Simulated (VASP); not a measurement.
# SiP2 (Pa-3) in VASP: single point with PBE

Aim: the single point of SiP2 with PBE.

Program: VASP 6.6.1. These are calculated values, not measurements. Logs are shortened: lines on timing, memory, paths and dates and some standing lists are left out, and cuts for length are marked.

### 1 Starting point

The structure is cubic, space group Pa-3 (No. 205). The conventional cell has a = 5.744 Å, b = 5.744 Å, c = 5.744 Å, α = 90.00°, β = 90.00°, γ = 90.00°. Around Si (site symmetry -3) lie 6 P at 2.41 Å. P (site symmetry 3) is surrounded by 1 P at 2.17 Å and 3 Si at 2.41 Å.

### 2 Single point, PBE

INCAR reads:

```
SYSTEM = SiP2
ALGO     = Fast           ! electronic algorithm
EDIFF    = 1E-6           ! SCF threshold, eV
ENCUT    = 520            ! plane-wave cutoff, eV
GGA      = PE             ! functional
ISIF     = 2              ! what is computed and relaxed
ISMEAR   = 0              ! smearing method
LASPH    = .TRUE.         ! aspherical terms in the spheres
LCHARG   = .FALSE.        ! write CHGCAR
LREAL    = .FALSE.        ! projectors in reciprocal space
LWAVE    = .FALSE.        ! write WAVECAR
NBANDS   = 40             ! bands
NELM     = 100            ! most SCF steps
PREC     = Accurate       ! precision mode
SIGMA    = 0.1            ! smearing width, eV
```

KPOINTS reads:

```
k-points
0
G
  8 8 8
  0 0 0
```

POSCAR reads:

```
SiP2
1.0
    5.7436989329      0.0000000000      0.0000000000
    0.0000000000      5.7436989329      0.0000000000
    0.0000000000      0.0000000000      5.7436989329
Si P
4 8
Direct
    0.0000000000      0.0000000000      0.0000000000
    0.5000000000      0.0000000000      0.5000000000
    0.5000000000      0.5000000000      0.0000000000
    0.0000000000      0.5000000000      0.5000000000
    0.3908097072      0.3908097072      0.3908097072
    0.1091902928      0.6091902928      0.8908097072
    0.8908097072      0.1091902928      0.6091902928
    0.6091902928      0.8908097072      0.1091902928
    0.6091902928      0.6091902928      0.6091902928
    0.8908097072      0.3908097072      0.1091902928
    0.1091902928      0.8908097072      0.3908097072
    0.3908097072      0.1091902928      0.8908097072
```

Potentials or basis: VASP PAW PBE potentials, release 64 (Si, P).

Run with:

```sh
$ cat potpaw_PBE.64/Si/POTCAR potpaw_PBE.64/P/POTCAR > POTCAR
$ mpirun -np 1 vasp_std > vasp.out
```

OUTCAR:

```text
SYSTEM = SiP2
   EDIFF = 1E-6
   ENCUT = 520
   GGA = PE
   ISIF = 2
   ISMEAR = 0
   LASPH = .TRUE.
   LREAL = .FALSE.
   NELM = 100
   PREC = Accurate

 ion  position               nearest neighbor table
   1  0.000  0.000  0.000-   6 2.41   8 2.41  10 2.41  12 2.41  11 2.41   7 2.41
   2  0.500  0.000  0.500-   5 2.41   7 2.41   9 2.41  11 2.41   8 2.41  12 2.41
   3  0.500  0.500  0.000-   6 2.41   8 2.41  10 2.41  12 2.41   5 2.41   9 2.41
   4  0.000  0.500  0.500-   5 2.41   7 2.41   9 2.41  11 2.41  10 2.41   6 2.41
   5  0.391  0.391  0.391-   9 2.17   4 2.41   2 2.41   3 2.41
   6  0.109  0.609  0.891-  10 2.17   3 2.41   1 2.41   4 2.41
   7  0.891  0.109  0.609-  11 2.17   4 2.41   2 2.41   1 2.41
   8  0.609  0.891  0.109-  12 2.17   3 2.41   1 2.41   2 2.41
   9  0.609  0.609  0.609-   5 2.17   4 2.41   2 2.41   3 2.41
  10  0.891  0.391  0.109-   6 2.17   3 2.41   1 2.41   4 2.41
  11  0.109  0.891  0.391-   7 2.17   4 2.41   2 2.41   1 2.41
  12  0.391  0.109  0.891-   8 2.17   3 2.41   1 2.41   2 2.41

  LATTYP: Found a simple cubic cell.
 ALAT       =     5.7436989329

  Lattice vectors:

 A1 = (   5.7436989329,   0.0000000000,   0.0000000000)
 A2 = (   0.0000000000,   5.7436989329,   0.0000000000)
 A3 = (   0.0000000000,   0.0000000000,   5.7436989329)

Analysis of symmetry for initial positions (statically):
=====================================================================
 Subroutine PRICEL returns:
 Original cell was already a primitive cell.

 Routine SETGRP: Setting up the symmetry group for a
 simple cubic supercell.

 Subroutine GETGRP returns: Found 24 space group operations
 (whereof  6 operations were pure point group operations)
 out of a pool of 48 trial point group operations.

The static configuration has the point symmetry S_6 .
 The point group associated with its full space group is T_h .

Analysis of symmetry for dynamics (positions and initial velocities):
=====================================================================
 Subroutine PRICEL returns:
 Original cell was already a primitive cell.

 Routine SETGRP: Setting up the symmetry group for a
 simple cubic supercell.

 Subroutine GETGRP returns: Found 24 space group operations
 (whereof  6 operations were pure point group operations)
 out of a pool of 48 trial point group operations.

The dynamic configuration has the point symmetry S_6 .
 The point group associated with its full space group is T_h .

 Subroutine INISYM returns: Found 24 space group operations
 (whereof  6 operations are pure point group operations),
 and found     1 'primitive' translations

----------------------------------------------------------------------------------------

                                     Primitive cell

  volume of cell :     189.4851

  direct lattice vectors                    reciprocal lattice vectors
     5.743698933  0.000000000  0.000000000     0.174103833  0.000000000  0.000000000
     0.000000000  5.743698933  0.000000000     0.000000000  0.174103833  0.000000000
     0.000000000  0.000000000  5.743698933     0.000000000  0.000000000  0.174103833

  length of vectors
     5.743698933  5.743698933  5.743698933     0.174103833  0.174103833  0.174103833

  position of ions in fractional coordinates (direct lattice)
     0.000000000  0.000000000  0.000000000
     0.500000000  0.000000000  0.500000000
     0.500000000  0.500000000  0.000000000
     0.000000000  0.500000000  0.500000000
     0.390809707  0.390809707  0.390809707
     0.109190293  0.609190293  0.890809707
     0.890809707  0.109190293  0.609190293
     0.609190293  0.890809707  0.109190293
     0.609190293  0.609190293  0.609190293
     0.890809707  0.390809707  0.109190293
     0.109190293  0.890809707  0.390809707
     0.390809707  0.109190293  0.890809707

  ion indices of the primitive-cell ions
   primitive index   ion index
                 1           1
                 2           2
                 3           3
                 4           4
                 5           5
                 6           6
                 7           7
                 8           8
                 9           9
                10          10
                11          11
                12          12

----------------------------------------------------------------------------------------

 KPOINTS: k-points

Automatic generation of k-mesh.
 Grid dimensions read from file:
 generate k-points for:    8    8    8

 Generating k-lattice:

  Cartesian coordinates                     Fractional coordinates (reciprocal lattice)
     0.021762979  0.000000000  0.000000000     0.125000000  0.000000000  0.000000000
     0.000000000  0.021762979  0.000000000     0.000000000  0.125000000  0.000000000
     0.000000000  0.000000000  0.021762979     0.000000000  0.000000000  0.125000000

  Length of vectors
     0.021762979  0.021762979  0.021762979

  Shift w.r.t. Gamma in fractional coordinates (k-lattice)
     0.000000000  0.000000000  0.000000000

 Subroutine IBZKPT returns following result:
 ===========================================

 Found     45 irreducible k-points:

 Following reciprocal coordinates:
            Coordinates               Weight
  0.000000  0.000000  0.000000      1.000000
  0.125000  0.000000  0.000000      6.000000
  0.250000  0.000000  0.000000      6.000000
  0.375000  0.000000  0.000000      6.000000
  0.500000  0.000000  0.000000      3.000000
  0.125000  0.125000  0.000000     12.000000
[... 16 lines left out ...]
  0.250000  0.125000  0.125000     24.000000
  0.375000  0.125000  0.125000     24.000000
 [... further k-points ...]
   k-points           NKPTS =     45   k-points in BZ     NKDIM =     45   number of bands    NBANDS=     40
   number of dos      NEDOS =    301   number of ions     NIONS =     12
   total plane-waves  NPLWV = 110592
   dimension x,y,z NGX =    48 NGY =   48 NGZ =   48
   dimension x,y,z NGXF=    96 NGYF=   96 NGZF=   96
   ions per type =               4   8
   NGX,Y,Z   is equivalent  to a cutoff of  13.89, 13.89, 13.89 a.u.
   NGXF,Y,Z  is equivalent  to a cutoff of  27.79, 27.79, 27.79 a.u.
 SYSTEM =  SiP2
   PREC   = accura    normal or accurate (medium, high low for compatibility)
   ISTART =      0    job   : 0-new  1-cont  2-samecut
   ICHARG =      2    charge: 1-file 2-atom 10-const
   ISPIN  =      1    spin polarized calculation?
   LNONCOLLINEAR =      F non collinear calculations
   LSORBIT =      F    spin-orbit coupling
   LASPH  =      T    aspherical Exc in radial PAW
   ENCUT  =  520.0 eV  38.22 Ry    6.18 a.u.  10.68 10.68 10.68*2*pi/ulx,y,z
   NELM   =    100;   NELMIN=  2; NELMDL= -5     # of ELM steps
   EDIFF  = 0.1E-05   stopping-criterion for ELM
   LREAL  =      F    real-space projection
   EDIFFG = 0.1E-04   stopping-criterion for IOM
   NSW    =      0    number of steps for IOM
   IBRION =     -1    ionic relax: 0-MD 1-quasi-New 2-CG
   NFREE  =      0    steps in history (QN), initial steepest desc. (CG)
   ISIF   =      2    stress and relaxation
   ISYM   =      2    0-nonsym 1-usesym 2-fastsym
   POTIM  = 0.5000    time-step for ionic-motion
   TEBEG  =    0.0;   TEEND  =   0.0 temperature during run
   PSTRESS=    0.0 pullay stress
   NELECT =      56.0000    total number of electrons
   NUPDOWN=      -1.0000    fix difference up-down
   EMIN   =  10.00;   EMAX   =-10.00  energy-range for DOS
   EFERMI =   0.00;   METHOD = LEGACY
   ISMEAR =     0;   SIGMA  =   0.10  broadening in eV -4-tet -1-fermi 0-gaus
   EFERMI_NEDOS =   21; number of points for ismear=-14 and -15
   IALGO  =     68    algorithm
   IMIX   =      4    mixing-type and parameters
     AMIX     =   0.40;   BMIX     =  1.00
     AMIX_MAG =   1.60;   BMIX_MAG =  1.00
  volume/ion in A,a.u.               =      15.79       106.56
  Fermi-wavevector in a.u.,A,eV,Ry     =   1.090467  2.060684 16.178935  1.189118
  Thomas-Fermi vector in A             =   2.226692
   LORBIT       =      0    0 simple, 1 ext, 2 COOP (PROOUT), +10 PAW based schemes
   GGA     = PE    functional components
   LHFCALC =     F    Hartree Fock is set to
   AEXX    =    0.0000 exact exchange contribution
   IVDW    =     0    specifies the selected vdW correction
   LEPSILON=     F    determine dielectric tensor
   LRPA    =     F    only Hartree local field effects (RPA)
 non-spin polarized calculation
 RMM-DIIS sequential band-by-band and
 Gauss-broadening in eV      SIGMA  =   0.10
  energy-cutoff  :      520.00
  volume of cell :      189.49
 maximum number of plane-waves:      5137
 NGX is ok and might be reduce to    48
   NGX = 21   NGY = 21   NGZ = 21

 number of electron      56.0000002 magnetization

 Free energy of the ion-electron system (eV)
  ---------------------------------------------------
  ext. energy  EPLUGINS =         0.00000000
  ---------------------------------------------------
  free energy    TOTEN  =       -66.31486243 eV

  energy without entropy =      -66.30818355  energy(sigma->0) =      -66.31152299

 E-fermi :   8.4753     XC(G=0): -10.7516

 val. band max:        8.4439671649   @ k =   0.3750   0.1250   0.0000
 cond. band min:       8.4935502176   @ k =   0.3750   0.1250   0.0000
 fundamental gap:      0.0495830527
 Fermi energy:         8.4752963248

 k-point     1 :       0.0000    0.0000    0.0000
  band No.  band energies     occupation
      1      -6.6911      2.00000
      2      -3.8277      2.00000
      3      -3.8277      2.00000
      4      -3.8277      2.00000
      5      -1.8354      2.00000
      6      -1.8354      2.00000
[... 32 lines left out ...]
     39      13.3496      0.00000
[... 988 lines left out ...]
     39      12.8293      0.00000
     40      12.9181      0.00000

 [... further k-points ...]

------------------------ aborting loop because EDIFF is reached ----------------------------------------

  FORCE on cell =-STRESS in cart. coord.  units (eV):
  Direction    XX          YY          ZZ          XY          YZ          ZX
  --------------------------------------------------------------------------------------
  -------------------------------------------------------------------------------------
  Total       -0.3417853     -0.3417853     -0.3417853      0.0000000      0.0000000      0.0000000
  in kB       -2.8899406     -2.8899406     -2.8899406      0.0000000      0.0000000      0.0000000
  external PRESSURE =      -2.8899406 kB  Pullay stress =       0.0000000 kB

 VOLUME and BASIS-vectors are now :
 -----------------------------------------------------------------------------
  energy-cutoff  :      520.00
  volume of cell :      189.49
      direct lattice vectors                 reciprocal lattice vectors
     5.743698933  0.000000000  0.000000000     0.174103833  0.000000000  0.000000000
     0.000000000  5.743698933  0.000000000     0.000000000  0.174103833  0.000000000
     0.000000000  0.000000000  5.743698933     0.000000000  0.000000000  0.174103833

 POSITION                                       TOTAL-FORCE (eV/Angst)
 -----------------------------------------------------------------------------------
      0.00000      0.00000      0.00000         0.000000      0.000000     -0.000000
      2.87185      0.00000      2.87185         0.000000      0.000000     -0.000000
      2.87185      2.87185      0.00000         0.000000      0.000000     -0.000000
      0.00000      2.87185      2.87185         0.000000      0.000000     -0.000000
      2.24469      2.24469      2.24469         0.036526      0.036526      0.036526
      0.62716      3.49901      5.11654        -0.036526     -0.036526      0.036526
      5.11654      0.62716      3.49901         0.036526     -0.036526     -0.036526
      3.49901      5.11654      0.62716        -0.036526      0.036526     -0.036526
      3.49901      3.49901      3.49901        -0.036526     -0.036526     -0.036526
      5.11654      2.24469      0.62716         0.036526      0.036526     -0.036526
      0.62716      5.11654      2.24469        -0.036526      0.036526      0.036526
      2.24469      0.62716      5.11654         0.036526     -0.036526      0.036526
 -----------------------------------------------------------------------------------
    total drift:                               -0.000000      0.000000     -0.000000

  FREE ENERGIE OF THE ION-ELECTRON SYSTEM (eV)
  ---------------------------------------------------
  free  energy   TOTEN  =       -66.3148624282 eV

  energy  without entropy=      -66.3081835453  energy(sigma->0) =      -66.31152299
```

It took 4 min on 1 thread of Intel Xeon Platinum 8488C (Sapphire Rapids), shared host; peak memory 0.45 GiB.

Results:

- Free energy: -66.3149 eV
- Pressure: -0.3 GPa
- Largest force: 0.063 eV/Å
- Band gap on the k mesh: none (metal or under the smearing width)

Forces on the atoms (eV/Å):
```
Si   0.000  0.000  0.000
Si   0.000  0.000  0.000
Si   0.000  0.000  0.000
Si   0.000  0.000  0.000
P    0.037  0.037  0.037
P   -0.037 -0.037  0.037
P    0.037 -0.037 -0.037
P   -0.037  0.037 -0.037
P   -0.037 -0.037 -0.037
P    0.037  0.037 -0.037
P   -0.037  0.037  0.037
P    0.037 -0.037  0.037
```
